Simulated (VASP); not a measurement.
# NaNiO2 (C2/m) in VASP: single point with LDA

Aim: the single point of NaNiO2 with LDA.

Everything below comes from runs of VASP 6.6.1. Logs are shortened: lines on timing, memory, paths and dates and some standing lists are left out, and cuts for length are marked.

## Step 1: The structure

Symmetry: C2/m, No. 12, monoclinic system. Conventional cell: a = 5.282 Å, b = 2.798 Å, c = 5.409 Å, α = 90.00°, β = 110.87°, γ = 90.00°. Na (site symmetry 2/m) is surrounded by 6 O at 2.28 to 2.31 Å. Around Ni (site symmetry 2/m) lie 6 O at 1.87 to 2.12 Å. O (site symmetry m) is surrounded by 3 Ni at 1.87 to 2.12 Å.

## Step 2: Single point, LDA, collinear spin, typed start

Contents of INCAR:

```
SYSTEM = NaNiO2
ALGO     = Fast           ! electronic algorithm
EDIFF    = 1E-7           ! SCF threshold, eV
ENCUT    = 520            ! plane-wave cutoff, eV
GGA      = CA             ! functional
ISIF     = 2              ! what is computed and relaxed
ISMEAR   = 0              ! smearing method
ISPIN    = 2              ! spin polarisation
LASPH    = .TRUE.         ! aspherical terms in the spheres
LCHARG   = .TRUE.         ! write CHGCAR
LELF     = .TRUE.         ! ELF
LMAXMIX  = 4              ! l up to which the mixer works
LORBIT   = 11             ! projections on sites
LREAL    = .FALSE.        ! projectors in reciprocal space
LVHAR    = .TRUE.       
LWAVE    = .FALSE.        ! write WAVECAR
MAGMOM   = 0 1 0 0        ! initial moments
NBANDS   = 26             ! bands
NELM     = 150            ! most SCF steps
PREC     = Accurate       ! precision mode
SIGMA    = 0.02           ! smearing width, eV
```

Contents of KPOINTS:

```
k-points
0
G
  10 10 6
  0 0 0
```

Contents of POSCAR:

```
NaNiO2
1.0
    2.6412435040     -1.3991334713      0.0021773172
    2.6412435040      1.3991334713      0.0021773172
   -1.9311703885      0.0000000000      5.0527666270
Na Ni O
1 1 2
Direct
    0.5000000000      0.5000000000      0.5000000000
    0.0000000000      0.0000000000      0.0000000000
    0.2854437713      0.2854437713      0.8054633498
    0.7145562287      0.7145562287      0.1945366502
```

Potentials or basis: VASP PAW LDA potentials, release 64 (Na_pv, Ni, O).

Run with:

```console
$ cat potpaw_LDA.64/Na_pv/POTCAR potpaw_LDA.64/Ni/POTCAR potpaw_LDA.64/O/POTCAR > POTCAR
$ mpirun -np 1 vasp_std > vasp.out
```

OUTCAR:

```text
SYSTEM = NaNiO2
   EDIFF = 1E-7
   ENCUT = 520
   GGA = CA
   ISIF = 2
   ISMEAR = 0
   ISPIN = 2
   LASPH = .TRUE.
   LORBIT = 11
   LREAL = .FALSE.
   NELM = 150
   PREC = Accurate

 ion  position               nearest neighbor table
   1  0.500  0.500  0.500-   3 2.28   3 2.28   4 2.28   4 2.28   3 2.31   4 2.31
   2  0.000  0.000  0.000-   4 1.87   4 1.87   3 1.87   3 1.87   3 2.12   4 2.12
   3  0.285  0.285  0.805-   2 1.87   2 1.87   2 2.12   1 2.28   1 2.28   1 2.31
   4  0.715  0.715  0.195-   2 1.87   2 1.87   2 2.12   1 2.28   1 2.28   1 2.31

  LATTYP: Found a base centered monoclinic cell.
 ALAT       =     5.2824888029
 B/A-ratio  =     0.5297251063
 C/A-ratio  =     1.0239944632
 COS(beta)  =    -0.3562431551

  Lattice vectors:

 A1 = (   2.6412435040,  -1.3991334713,   0.0021773172)
 A2 = (   2.6412435040,   1.3991334713,   0.0021773172)
 A3 = (  -1.9311703885,   0.0000000000,   5.0527666270)

Analysis of symmetry for initial positions (statically):
=====================================================================
 Subroutine PRICEL returns:
 Original cell was already a primitive cell.

 Routine SETGRP: Setting up the symmetry group for a
 base centered monoclinic supercell.

 Subroutine GETGRP returns: Found  4 space group operations
 (whereof  4 operations were pure point group operations)
 out of a pool of  4 trial point group operations.

The static configuration has the point symmetry C_2h.

Analysis of symmetry for dynamics (positions and initial velocities):
=====================================================================
 Subroutine PRICEL returns:
 Original cell was already a primitive cell.

 Routine SETGRP: Setting up the symmetry group for a
 base centered monoclinic supercell.

 Subroutine GETGRP returns: Found  4 space group operations
 (whereof  4 operations were pure point group operations)
 out of a pool of  4 trial point group operations.

The dynamic configuration has the point symmetry C_2h.

Analysis of structural, dynamic, and magnetic symmetry:
=====================================================================
 Subroutine PRICEL returns:
 Original cell was already a primitive cell.

 Routine SETGRP: Setting up the symmetry group for a
 base centered monoclinic supercell.

 Subroutine GETGRP returns: Found  4 space group operations
 (whereof  4 operations were pure point group operations)
 out of a pool of  4 trial point group operations.

The overall configuration has the point symmetry C_2h.

 Subroutine INISYM returns: Found  4 space group operations
 (whereof  4 operations are pure point group operations),
 and found     1 'primitive' translations

----------------------------------------------------------------------------------------

                                     Primitive cell

  volume of cell :      37.3563

  direct lattice vectors                    reciprocal lattice vectors
     2.641243504 -1.399133471  0.002177317     0.189245147 -0.357364047  0.072329607
     2.641243504  1.399133471  0.002177317     0.189245147  0.357364047  0.072329607
    -1.931170389  0.000000000  5.052766627    -0.000163097  0.000000000  0.197849041

  length of vectors
     2.988937346  2.988937346  5.409239286     0.410797225  0.410797225  0.197849108

  position of ions in fractional coordinates (direct lattice)
     0.500000000  0.500000000  0.500000000
     0.000000000  0.000000000  0.000000000
     0.285443771  0.285443771  0.805463350
     0.714556229  0.714556229  0.194536650

  ion indices of the primitive-cell ions
   primitive index   ion index
                 1           1
                 2           2
                 3           3
                 4           4

----------------------------------------------------------------------------------------

 KPOINTS: k-points

Automatic generation of k-mesh.
 Grid dimensions read from file:
 generate k-points for:   10   10    6

 Generating k-lattice:

  Cartesian coordinates                     Fractional coordinates (reciprocal lattice)
     0.018924515 -0.035736405  0.007232961     0.100000000 -0.000000000  0.000000000
     0.018924515  0.035736405  0.007232961    -0.000000000  0.100000000  0.000000000
    -0.000027183  0.000000000  0.032974840    -0.000000000 -0.000000000  0.166666667

  Length of vectors
     0.041079722  0.041079722  0.032974851

  Shift w.r.t. Gamma in fractional coordinates (k-lattice)
     0.000000000  0.000000000  0.000000000

 Subroutine IBZKPT returns following result:
 ===========================================

 Found    172 irreducible k-points:

 Following reciprocal coordinates:
            Coordinates               Weight
  0.000000  0.000000  0.000000      1.000000
  0.100000  0.000000 -0.000000      4.000000
  0.200000  0.000000 -0.000000      4.000000
  0.300000 -0.000000 -0.000000      4.000000
  0.400000  0.000000 -0.000000      4.000000
  0.500000  0.000000  0.000000      2.000000
[... 16 lines left out ...]
  0.300000  0.300000 -0.000000      2.000000
  0.400000  0.300000 -0.000000      4.000000
 [... further k-points ...]
   k-points           NKPTS =    172   k-points in BZ     NKDIM =    172   number of bands    NBANDS=     26
   number of dos      NEDOS =    301   number of ions     NIONS =      4
   total plane-waves  NPLWV =  23040
   dimension x,y,z NGX =    24 NGY =   24 NGZ =   40
   dimension x,y,z NGXF=    48 NGYF=   48 NGZF=   80
   ions per type =               1   1   2
   NGX,Y,Z   is equivalent  to a cutoff of  13.35, 13.35, 12.29 a.u.
   NGXF,Y,Z  is equivalent  to a cutoff of  26.70, 26.70, 24.59 a.u.
 SYSTEM =  NaNiO2
   PREC   = accura    normal or accurate (medium, high low for compatibility)
   ISTART =      0    job   : 0-new  1-cont  2-samecut
   ICHARG =      2    charge: 1-file 2-atom 10-const
   ISPIN  =      2    spin polarized calculation?
   LNONCOLLINEAR =      F non collinear calculations
   LSORBIT =      F    spin-orbit coupling
   LASPH  =      T    aspherical Exc in radial PAW
   ENCUT  =  520.0 eV  38.22 Ry    6.18 a.u.   5.56  5.56 10.06*2*pi/ulx,y,z
   NELM   =    150;   NELMIN=  2; NELMDL= -5     # of ELM steps
   EDIFF  = 0.1E-06   stopping-criterion for ELM
   LREAL  =      F    real-space projection
   EDIFFG = 0.1E-05   stopping-criterion for IOM
   NSW    =      0    number of steps for IOM
   IBRION =     -1    ionic relax: 0-MD 1-quasi-New 2-CG
   NFREE  =      0    steps in history (QN), initial steepest desc. (CG)
   ISIF   =      2    stress and relaxation
   ISYM   =      2    0-nonsym 1-usesym 2-fastsym
   POTIM  = 0.5000    time-step for ionic-motion
   TEBEG  =    0.0;   TEEND  =   0.0 temperature during run
   PSTRESS=    0.0 pullay stress
   NELECT =      29.0000    total number of electrons
   NUPDOWN=      -1.0000    fix difference up-down
   EMIN   =  10.00;   EMAX   =-10.00  energy-range for DOS
   EFERMI =   0.00;   METHOD = LEGACY
   ISMEAR =     0;   SIGMA  =   0.02  broadening in eV -4-tet -1-fermi 0-gaus
   EFERMI_NEDOS =   21; number of points for ismear=-14 and -15
   IALGO  =     68    algorithm
   IMIX   =      4    mixing-type and parameters
     AMIX     =   0.40;   BMIX     =  1.00
     AMIX_MAG =   1.60;   BMIX_MAG =  1.00
  volume/ion in A,a.u.               =       9.34        63.02
  Fermi-wavevector in a.u.,A,eV,Ry     =   1.504595  2.843272 30.800953  2.263806
  Thomas-Fermi vector in A             =   2.615554
   LORBIT       =     11    0 simple, 1 ext, 2 COOP (PROOUT), +10 PAW based schemes
   GGA     = CA    functional components
   LHFCALC =     F    Hartree Fock is set to
   AEXX    =    0.0000 exact exchange contribution
   IVDW    =     0    specifies the selected vdW correction
   LEPSILON=     F    determine dielectric tensor
   LRPA    =     F    only Hartree local field effects (RPA)
 spin polarized calculation
 RMM-DIIS sequential band-by-band and
 Gauss-broadening in eV      SIGMA  =   0.02
  energy-cutoff  :      520.00
  volume of cell :       37.36
 maximum number of plane-waves:      1019
 NGX is ok and might be reduce to    24
   NGX = 11   NGY = 11   NGZ = 21

 number of electron      28.9999995 magnetization       0.9885111

 Free energy of the ion-electron system (eV)
  ---------------------------------------------------
  ext. energy  EPLUGINS =         0.00000000
  ---------------------------------------------------
  free energy    TOTEN  =       -24.20922049 eV

  energy without entropy =      -24.20903654  energy(sigma->0) =      -24.20912851

 E-fermi :   5.5336     XC(G=0): -12.1965

 val. band max:        5.5170817117   @ k =   0.1000   0.0000   0.3333
 cond. band min:       5.5357176236   @ k =  -0.1000  -0.0000   0.3333
 fundamental gap:      0.0186359119
 Fermi energy:         5.5335541682

 spin component 1

 k-point     1 :       0.0000    0.0000    0.0000
  band No.  band energies     occupation
      1     -17.5454      1.00000
      2     -17.3032      1.00000
      3     -17.2816      1.00000
      4     -14.4604      1.00000
      5     -12.4079      1.00000
      6      -1.6501      1.00000
[... 18 lines left out ...]
     25      24.3933      0.00000
     26      26.8796      0.00000

 k-point     2 :       0.1000    0.0000   -0.0000
  band No.  band energies     occupation
      1     -17.5293      1.00000
      2     -17.3310      1.00000
      3     -17.3050      1.00000
      4     -14.3250      1.00000
      5     -12.4235      1.00000
      6      -1.4731      1.00000
[... 18 lines left out ...]
     25      24.9999      0.00000
[... 608 lines left out ...]
     25      24.7042      0.00000
     26      25.4298      0.00000

 k-point    24 :       0.4000    0.3000   -0.0000
  band No.  band energies     occupation
      1     -17.5826      1.00000
      2     -17.4192      1.00000
      3     -17.3466      1.00000
      4     -13.3236      1.00000
      5     -12.6353      1.00000
      6      -1.4723      1.00000
[... 18 lines left out ...]
     25      25.0582      0.00000
     26      25.6753      0.00000

 [... further k-points ...]

 spin component 2

 k-point     1 :       0.0000    0.0000    0.0000
  band No.  band energies     occupation
      1     -17.5325      1.00000
      2     -17.2956      1.00000
      3     -17.2774      1.00000
      4     -14.2551      1.00000
      5     -12.1914      1.00000
      6      -1.4478      1.00000
[... 18 lines left out ...]
     25      24.5200      0.00000
     26      27.0101      0.00000

 k-point     2 :       0.1000    0.0000   -0.0000
  band No.  band energies     occupation
      1     -17.5169      1.00000
      2     -17.3248      1.00000
      3     -17.2986      1.00000
      4     -14.1193      1.00000
      5     -12.2050      1.00000
      6      -1.2700      1.00000
[... 18 lines left out ...]
     25      25.0769      0.00000
[... 608 lines left out ...]
     25      24.8046      0.00000
     26      25.5584      0.00000

 k-point    24 :       0.4000    0.3000   -0.0000
  band No.  band energies     occupation
      1     -17.5717      1.00000
      2     -17.4096      1.00000
      3     -17.3419      1.00000
      4     -13.1062      1.00000
      5     -12.4052      1.00000
      6      -1.2678      1.00000
[... 18 lines left out ...]
     25      25.1592      0.00000
     26      25.8033      0.00000

 [... further k-points ...]

------------------------ aborting loop because EDIFF is reached ----------------------------------------

  FORCE on cell =-STRESS in cart. coord.  units (eV):
  Direction    XX          YY          ZZ          XY          YZ          ZX
  --------------------------------------------------------------------------------------
  -------------------------------------------------------------------------------------
  Total        0.0593765      0.1994374      0.0909548      0.0000000      0.0000000      0.0783719
  in kB        2.5466066      8.5536904      3.9009702      0.0000000      0.0000000      3.3613020
  external PRESSURE =       5.0004224 kB  Pullay stress =       0.0000000 kB

 VOLUME and BASIS-vectors are now :
 -----------------------------------------------------------------------------
  energy-cutoff  :      520.00
  volume of cell :       37.36
      direct lattice vectors                 reciprocal lattice vectors
     2.641243504 -1.399133471  0.002177317     0.189245147 -0.357364047  0.072329607
     2.641243504  1.399133471  0.002177317     0.189245147  0.357364047  0.072329607
    -1.931170389  0.000000000  5.052766627    -0.000163097  0.000000000  0.197849041

 POSITION                                       TOTAL-FORCE (eV/Angst)
 -----------------------------------------------------------------------------------
      1.67566      0.00000      2.52856         0.000000     -0.000000      0.000000
      0.00000      0.00000      0.00000         0.000000      0.000000      0.000000
     -0.04763      0.00000      4.07106        -0.038041      0.000000     -0.025339
      3.39895      0.00000      0.98606         0.038041      0.000000      0.025339
 -----------------------------------------------------------------------------------
    total drift:                                0.000000      0.000000     -0.000000

  FREE ENERGIE OF THE ION-ELECTRON SYSTEM (eV)
  ---------------------------------------------------
  free  energy   TOTEN  =       -24.2092204865 eV

  energy  without entropy=      -24.2090365421  energy(sigma->0) =      -24.20912851

 total charge

# of ion       s       p       d       tot
------------------------------------------
    1        0.079   6.018   0.000   6.097
    2        0.463   0.680   8.270   9.413
    3        1.554   3.415   0.000   4.968
    4        1.554   3.415   0.000   4.968
--------------------------------------------------
tot          3.649  13.527   8.270  25.446

 magnetization (x)

# of ion       s       p       d       tot
------------------------------------------
    1        0.003   0.003   0.000   0.006
    2        0.004  -0.001   0.656   0.659
    3        0.009   0.122   0.000   0.131
    4        0.009   0.122   0.000   0.131
--------------------------------------------------
tot          0.026   0.246   0.656   0.927
```

Run time: 2.5 min. Hardware: 1 thread of Intel Xeon 6975P-C (Granite Rapids), shared host; peak memory 0.33 GiB.

What came out:

```yaml
Free_energy: -24.2092 eV
Pressure: 0.5 GPa
Largest_force: 0.046 eV/Å
Band_gap_on_the_k_mesh: none (metal or under the smearing width)
Net_moment: 0.99 μB per cell
Site_moments: Na +0.01; Ni +0.66; O +0.13 μB
Valence_electrons_inside_the_program's_atomic_spheres: Na 6.10; Ni 9.41; O 4.97
```

Forces on the atoms (eV/Å):
```
Na   0.000  0.000  0.000
Ni   0.000  0.000  0.000
O   -0.038  0.000 -0.025
O    0.038  0.000  0.025
```

Caveat: a cell with one magnetic atom can't hold antiferromagnetic order, which such compounds often take; semilocal functionals often make such compounds metallic where correlation or magnetic order opens a gap, which also shifts bond lengths.
